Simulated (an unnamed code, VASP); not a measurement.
# Cross-check of Sr4CrW3O16 between VASP and the unnamed code

Aim: how closely do two programs agree when they are given the same cell, functional and k mesh? The cell is taken from a series of runs on this material, whose earlier steps may have relaxed or scaled it; both programs get it as it stands.

Calculated with the unnamed code; plane waves, with VASP 6.6.1 beside it; electric field gradients at PBE and electric field gradients at PBE, DFT+U.

### Step 1. Set-up

The cell holds 24 atoms: 1 Cr, 3 W, 4 Sr and 16 O. Its edges and angles: a = 7.102 Å, b = 7.102 Å, c = 7.694 Å, α = 90.0°, β = 90.0°, γ = 65.6°. It derives from SrWO4. Nearest the centre at fractional (0.500, 0.500, 0.000): Cr1 at 0.00 Å, O12 at 1.73 Å, O18 at 1.73 Å, O23 at 1.73 Å, O13 at 1.73 Å, O22 at 3.18 Å, O19 at 3.18 Å, O10 at 3.18 Å. The cell carries charge −1.

### Step 2. The unnamed code: electric field gradients, PBE

The unnamed code runs on its default PAW (the set named soft_2) files.

Field gradients test the density near the nuclei, where the PAW reconstruction matters most.

File input.yaml:

```yaml
crystal:
  lattice:
    - [-2.72011217, 2.72011217, 5.96992558]
    - [2.72011217, -2.72011217, 5.96992558]
    - [5.44022434, 5.44022434, 0.0]
  atoms:
    - { symbol: Cr, position: [0.499738424, 0.4997400053, 0.0004800502], spin: 0.83 }
    - { symbol: W, position: [-1.04373e-05, 6.95654e-05, 0.5003766839] }
    - { symbol: W, position: [-0.0017252842, 0.5037161619, 0.2525997506] }
    - { symbol: W, position: [0.5037197306, -0.0015025786, 0.748223308] }
    - { symbol: Sr, position: [0.0020036589, 0.0020268574, 0.0004629426] }
    - { symbol: Sr, position: [0.498370837, 0.4985505769, 0.5005009698] }
    - { symbol: Sr, position: [0.4977551547, 0.0019083156, 0.2378771671] }
    - { symbol: Sr, position: [0.0018954473, 0.4977602774, 0.7629878174] }
    - { symbol: O, position: [0.1030220139, 0.2312220636, 0.2031867261] }
    - { symbol: O, position: [0.6116754888, 0.7316336784, 0.6894266232] }
    - { symbol: O, position: [0.8678833299, 0.9688038777, 0.3112599036] }
    - { symbol: O, position: [0.3769495676, 0.4685362587, 0.816092387] }
    - { symbol: O, position: [0.468721625, 0.3768533681, 0.1847564106] }
    - { symbol: O, position: [0.968790476, 0.8678965108, 0.6894997523] }
    - { symbol: O, position: [0.7314198282, 0.6118676015, 0.3114800765] }
    - { symbol: O, position: [0.2312693667, 0.103050436, 0.7977173031] }
    - { symbol: O, position: [0.270404323, 0.8974378737, 0.4499407883] }
    - { symbol: O, position: [0.7622072019, 0.3940043162, 0.9559885205] }
    - { symbol: O, position: [0.0186374802, 0.6402344468, 0.0635705971] }
    - { symbol: O, position: [0.536204275, 0.1315379195, 0.5590211597] }
    - { symbol: O, position: [0.1314853933, 0.5361542786, 0.441678343] }
    - { symbol: O, position: [0.6403003581, 0.0185877552, 0.937323491] }
    - { symbol: O, position: [0.393932171, 0.7621461429, 0.045038638] }
    - { symbol: O, position: [0.8973524553, 0.2704863358, 0.5508760454] }
magnetization:
  spin_polarized: true
  initial_magnetization: 1
  spin_locking: { lock_magnetization: hard }
total_charge: -1
kpoints:
  mp_grid: { grid: [2, 2, 2] }
scf:
  lower_state_search: "off"
  occupations: { method: fermi_dirac, width: 0.01 }
hamiltonian:
  xc: pbe
output:
  efg:
    contact_densities: true
    quadrupole_moments_barn: { Cr: -0.15, Sr: 0.305, O: -0.02558 }
  forces: true
  eigenstates:
    nscf_kmesh: { grid: [2, 2, 2] }
    top_band: c130
    magnetocrystalline_anisotropy:
      directions: [[1, 0, 0], [0, 1, 0], [0, 0, 1], [1, 1, 0], [1, 0, 1], [0, 1, 1]]
```

The run is started by

```bash
> dft run input.yaml --threads 2 --pin off --max-ram 5120MiB --backend cpu --events-out ev --progress --plain --runs-dir out
```

Numbers of over 12 decimals in the logs are rounded to 6 here.

The program printed:

```text
Sr, W: output.efg is read without spin–orbit coupling, which moves field gradients at and beside such atoms by some per cent and up to a factor of two; PAW files take it under magnetization.noncollinear and magnetization.spin_orbit
Engine: dft, aarch64-unknown-linux-gnu
Pseudopotentials: kind: paw
Pseudopotential: Cr, paw, valence charge 14, recommended cutoff 420 eV (normal), Cr.paw
Pseudopotential: W, paw, valence charge 14, recommended cutoff 420 eV (normal), W.paw
Pseudopotential: Sr, paw, valence charge 10, recommended cutoff 420 eV (normal), Sr.paw
Pseudopotential: O, paw, valence charge 6, recommended cutoff 420 eV (normal), O.paw
Functional definition: PBE
  parameter kappa = 0.804
  parameter beta = 0.066725
  exchange = pbe_x(kappa = kappa, mu = beta*pi^2/3)
  correlation = pbe_c(beta = beta)
Crystal: 24 atoms, lattice volume = 353.372 Å³
Basis set: ecut = 420 eV, 6875 PW (Γ), exchange–correlation on 96×96×108 points (8 copies of the dense FFT grid, shifted against one another)
Bands: 121, of which v1, the nominal top of the filled ones, is band 97 counted from 1 (96 counted from 0)
Symmetry: 1 space group operations
Space group: P1 (ITA 1), of the structure as read, at distance tolerance 7.1e-5 Å
Magnetic group: BNS 1.1 (UNI 1), of the structure as read, at distance tolerance 7.1e-5 Å
k-points: 8
Non-local potential: Cr, projectors of the file, l = 0: 3, l = 1: 2, l = 2: 3, l = 3: 1
Non-local potential: W, projectors of the file, l = 0: 3, l = 1: 2, l = 2: 2, l = 3: 1
Non-local potential: Sr, projectors of the file, l = 0: 3, l = 1: 2, l = 2: 2
Non-local potential: O, projectors of the file, l = 0: 2, l = 1: 2, l = 2: 1
PAW form: soft (Blöchl's): semilocal exchange-correlation on the pseudo side does not see the compensation charge
PAW one-centre angular grid: Cr, 590 points (default); XC on 64 Gauss nodes
PAW one-centre angular grid: W, 590 points (default); XC on 64 Gauss nodes
PAW one-centre angular grid: Sr, 110 points (default); XC on 64 Gauss nodes
PAW one-centre angular grid: O, 110 points (default); XC on 64 Gauss nodes
Initial density: superposition of atomic densities (chi_scale 0.1, normalization cell, long waves kept (reshape's long-wave potential 0.18 eV rms))
Starting moments: Σ|m| = 1 μB on 24 of 24 sites
Initial wavefunctions: pseudopotential atomic-orbital guess
Functional: x = pbe(κ = 0.804, μ = 0.219515), c = pbe(β = 0.066725)
SCF iter   1: F=—  HF=-57817.674048 eV  |F-HF|=—  |Δ(HF+E_count)|=         —  Δρ=4.70e-2 (↑4.70e-2 ↓4.70e-2)  dr2=6.27e1  dr2_m=1.41e-1  M=1.000 μB ∫|m|=1.090 μB  β_m=0.30  ethr=3.10e-3  ⟨swp⟩=8.2  Hψ=9933  notcnv=0  defer=90
preconditioner: auto → Kerker (q_TF=auto, 2.467 Å⁻¹)  [metal: Δε(μ)=0.021 eV  Ē_g=13.460 eV  σ=0.010 eV  W_gap=0.43  n_scr=84 (ndim 8)  ℏωp=24.4 eV  f_vac=0.000  D(μ)=10.35/eV (n_scr^D=70)]
spin=Collinear: Kerker preconditioning applied to the charge; magnetization (m = ρ↑ − ρ↓) channel mixes plain (no charge-response kernel on spin).
SCF iter   2: F=—  HF=-57810.052613 eV  |F-HF|=—  |Δ(HF+E_count)|=    7.62e0  Δρ=2.92e-2 (↑2.92e-2 ↓2.79e-2)  dr2=2.88e1  dr2_m=7.75e-2  M=1.000 μB ∫|m|=1.138 μB  β_m=0.43  ethr=3.10e-3  ⟨swp⟩=3.0  Hψ=3905  notcnv=0  defer=296
preconditioner: auto → Resta (q_TF=auto, 2.467 Å⁻¹)  ε∞=4.5  [insulator: Δε(μ)=0.035 eV  Ē_g=13.080 eV  σ=0.010 eV  W_gap=0.69  n_scr=84 (ndim 8)  ℏωp=24.4 eV  f_vac=0.000  D(μ)=4.67/eV (n_scr^D=20)  ε∞_Penn≈4.5]
spin=Collinear: Resta preconditioning applied to the charge; magnetization (m = ρ↑ − ρ↓) channel mixes plain (no charge-response kernel on spin).
SCF iter   3: F=—  HF=-57804.711518 eV  |F-HF|=—  |Δ(HF+E_count)|=    5.34e0  Δρ=2.56e-2 (↑2.56e-2 ↓2.55e-2)  dr2=1.33e1  dr2_m=1.97e-2  M=1.000 μB ∫|m|=1.100 μB  β_m=0.41  ethr=3.10e-3  ⟨swp⟩=4.5  Hψ=4908  notcnv=0  defer=261
SCF iter   4: F=—  HF=-57802.551220 eV  |F-HF|=—  |Δ(HF+E_count)|=    2.16e0  Δρ=9.28e-3 (↑9.28e-3 ↓8.92e-3)  dr2=1.97e0  dr2_m=2.10e-3  M=1.000 μB ∫|m|=1.154 μB  β_m=0.48  ethr=3.10e-3  ⟨swp⟩=3.9  Hψ=4508  notcnv=0  defer=267
SCF iter   5: F=—  HF=-57802.097946 eV  |F-HF|=—  |Δ(HF+E_count)|=   4.53e-1  Δρ=3.86e-3 (↑3.86e-3 ↓3.81e-3)  dr2=3.70e-1  dr2_m=8.18e-4  M=1.000 μB ∫|m|=1.163 μB  β_m=0.66  ethr=1.02e-3  ⟨swp⟩=4.3  Hψ=3818  notcnv=0  defer=263
SCF iter   6: F=—  HF=-57802.034685 eV  |F-HF|=—  |Δ(HF+E_count)|=   6.33e-2  Δρ=2.13e-3 (↑2.13e-3 ↓2.03e-3)  dr2=6.68e-2  dr2_m=3.72e-4  M=1.000 μB ∫|m|=1.165 μB  β_m=0.68  ethr=1.92e-4  ⟨swp⟩=4.2  Hψ=3122  notcnv=0  defer=259
SCF iter   7: F=—  HF=-57802.037324 eV  |F-HF|=—  |Δ(HF+E_count)|=   2.64e-3  Δρ=1.27e-3 (↑1.27e-3 ↓1.20e-3)  dr2=2.17e-2  dr2_m=4.51e-5  M=1.000 μB ∫|m|=1.164 μB  β_m=0.60  ethr=3.46e-5  ⟨swp⟩=3.4  Hψ=2902  notcnv=0  defer=261
[...]
electrostatic potential = -5510.179496 V   contact ρ = 401062.797864 e/Å³   contact ρ_s (e/Å³): all electrons +0.181603, valence +0.180682
  atom   7  Sr V_zz =    -3.254563   η = 0.2650   by run symmetry: allowed   C_q = -24.0020 MHz
            electrostatic potential = -5509.959086 V   contact ρ = 401062.556967 e/Å³   contact ρ_s (e/Å³): all electrons +0.048831, valence +0.048358
  atom   8  Sr V_zz =    -3.249699   η = 0.2656   by run symmetry: allowed   C_q = -23.9661 MHz
            electrostatic potential = -5509.956137 V   contact ρ = 401062.554585 e/Å³   contact ρ_s (e/Å³): all electrons +0.048428, valence +0.047958
  atom   9  O  V_zz =    +2.299904   η = 0.3484   by run symmetry: allowed   C_q = -1.4225 MHz
            electrostatic potential = -623.516809 V   contact ρ = 2158.234281 e/Å³   contact ρ_s (e/Å³): all electrons +0.001811, valence +0.001085
  atom  10  O  V_zz =    +2.207485   η = 0.6992   by run symmetry: allowed   C_q = -1.3654 MHz
            electrostatic potential = -623.626784 V   contact ρ = 2158.535162 e/Å³   contact ρ_s (e/Å³): all electrons +0.002521, valence +0.002476
  atom  11  O  V_zz =    +2.088663   η = 0.3895   by run symmetry: allowed   C_q = -1.2919 MHz
            electrostatic potential = -623.451802 V   contact ρ = 2158.398987 e/Å³   contact ρ_s (e/Å³): all electrons +0.001531, valence +0.001236
  atom  12  O  V_zz =    +4.332116   η = 0.8307   by run symmetry: allowed   C_q = -2.6795 MHz
            electrostatic potential = -624.432454 V   contact ρ = 2158.512164 e/Å³   contact ρ_s (e/Å³): all electrons -0.006530, valence +0.010997
  atom  13  O  V_zz =    +4.325337   η = 0.8311   by run symmetry: allowed   C_q = -2.6753 MHz
            electrostatic potential = -624.431960 V   contact ρ = 2158.516477 e/Å³   contact ρ_s (e/Å³): all electrons -0.006563, valence +0.011077
  atom  14  O  V_zz =    +2.091227   η = 0.3868   by run symmetry: allowed   C_q = -1.2935 MHz
            electrostatic potential = -623.451536 V   contact ρ = 2158.399144 e/Å³   contact ρ_s (e/Å³): all electrons +0.001528, valence +0.001234
  atom  15  O  V_zz =    +2.205874   η = 0.6967   by run symmetry: allowed   C_q = -1.3644 MHz
            electrostatic potential = -623.628137 V   contact ρ = 2158.534106 e/Å³   contact ρ_s (e/Å³): all electrons +0.002515, valence +0.002466
  atom  16  O  V_zz =    +2.297976   η = 0.3485   by run symmetry: allowed   C_q = -1.4213 MHz
            electrostatic potential = -623.515426 V   contact ρ = 2158.235233 e/Å³   contact ρ_s (e/Å³): all electrons +0.001826, valence +0.001112
  atom  17  O  V_zz =    +2.041077   η = 0.5242   by run symmetry: allowed   C_q = -1.2625 MHz
            electrostatic potential = -623.437043 V   contact ρ = 2158.460116 e/Å³   contact ρ_s (e/Å³): all electrons +0.002071, valence +0.001803
  atom  18  O  V_zz =    +4.599635   η = 0.7746   by run symmetry: allowed   C_q = -2.8450 MHz
            electrostatic potential = -624.465849 V   contact ρ = 2158.458494 e/Å³   contact ρ_s (e/Å³): all electrons -0.007176, valence +0.013639
  atom  19  O  V_zz =    +2.172748   η = 0.6260   by run symmetry: allowed   C_q = -1.3439 MHz
            electrostatic potential = -623.592996 V   contact ρ = 2158.415947 e/Å³   contact ρ_s (e/Å³): all electrons +0.002429, valence +0.001700
  atom  20  O  V_zz =    +2.238492   η = 0.5359   by run symmetry: allowed   C_q = -1.3846 MHz
            electrostatic potential = -623.549552 V   contact ρ = 2158.296768 e/Å³   contact ρ_s (e/Å³): all electrons +0.002483, valence +0.002284
  atom  21  O  V_zz =    +2.240881   η = 0.5370   by run symmetry: allowed   C_q = -1.3860 MHz
            electrostatic potential = -623.548790 V   contact ρ = 2158.297196 e/Å³   contact ρ_s (e/Å³): all electrons +0.002502, valence +0.002312
  atom  22  O  V_zz =    +2.175014   η = 0.6242   by run symmetry: allowed   C_q = -1.3453 MHz
            electrostatic potential = -623.593712 V   contact ρ = 2158.414942 e/Å³   contact ρ_s (e/Å³): all electrons +0.002419, valence +0.001689
  atom  23  O  V_zz =    +4.596169   η = 0.7752   by run symmetry: allowed   C_q = -2.8428 MHz
            electrostatic potential = -624.465857 V   contact ρ = 2158.460008 e/Å³   contact ρ_s (e/Å³): all electrons -0.007184, valence +0.013702
  atom  24  O  V_zz =    +2.043026   η = 0.5209   by run symmetry: allowed   C_q = -1.2637 MHz
            electrostatic potential = -623.436978 V   contact ρ = 2158.459123 e/Å³   contact ρ_s (e/Å³): all electrons +0.002072, valence +0.001805
--- Band table (eV; the first three rows and the last of 16) ---
  k-point 0 ↑: bands = [... 93 lower, 6.5783, 6.6399, 6.6519, 9.2166, 9.5065, 10.3887, 10.5448, 10.8189, ... 20 higher]
  k-point 1 ↑: bands = [... 93 lower, 6.4135, 6.6305, 6.6504, 9.2940, 9.5505, 10.4593, 10.6857, 10.7608, ... 20 higher]
  k-point 2 ↑: bands = [... 93 lower, 6.5051, 6.5778, 6.7247, 9.2866, 9.5039, 10.5001, 10.6575, 10.7470, ... 20 higher]
  k-point 7 ↓: bands = [... 93 lower, 6.6337, 6.6858, 6.7194, 9.9725, 10.5469, 10.6569, 10.7159, 10.8077, ... 20 higher]
```

Run time: 7.5 min. Hardware: 2 threads of Arm Neoverse V1, shared host; peak memory 1.6 GiB.

The column dr2 measures how far the density is from self-consistency, as an energy; F and HF (Harris–Foulkes) agree once it is small.

(Continued in part 2 of 4.)

[Lines on the potential files, build, host, timing and source positions are cut from VASP's logs without a mark.]

[Logs are printed without paths, hosts, clocks, repeated set-up lines and the standing remarks that a program may print on its own settings, such as how far it seeks lower states.]

[Hosts, paths, dates, database ids (printed as entryN), source tags and the programs' standing remarks are cut or masked in the printed files.]
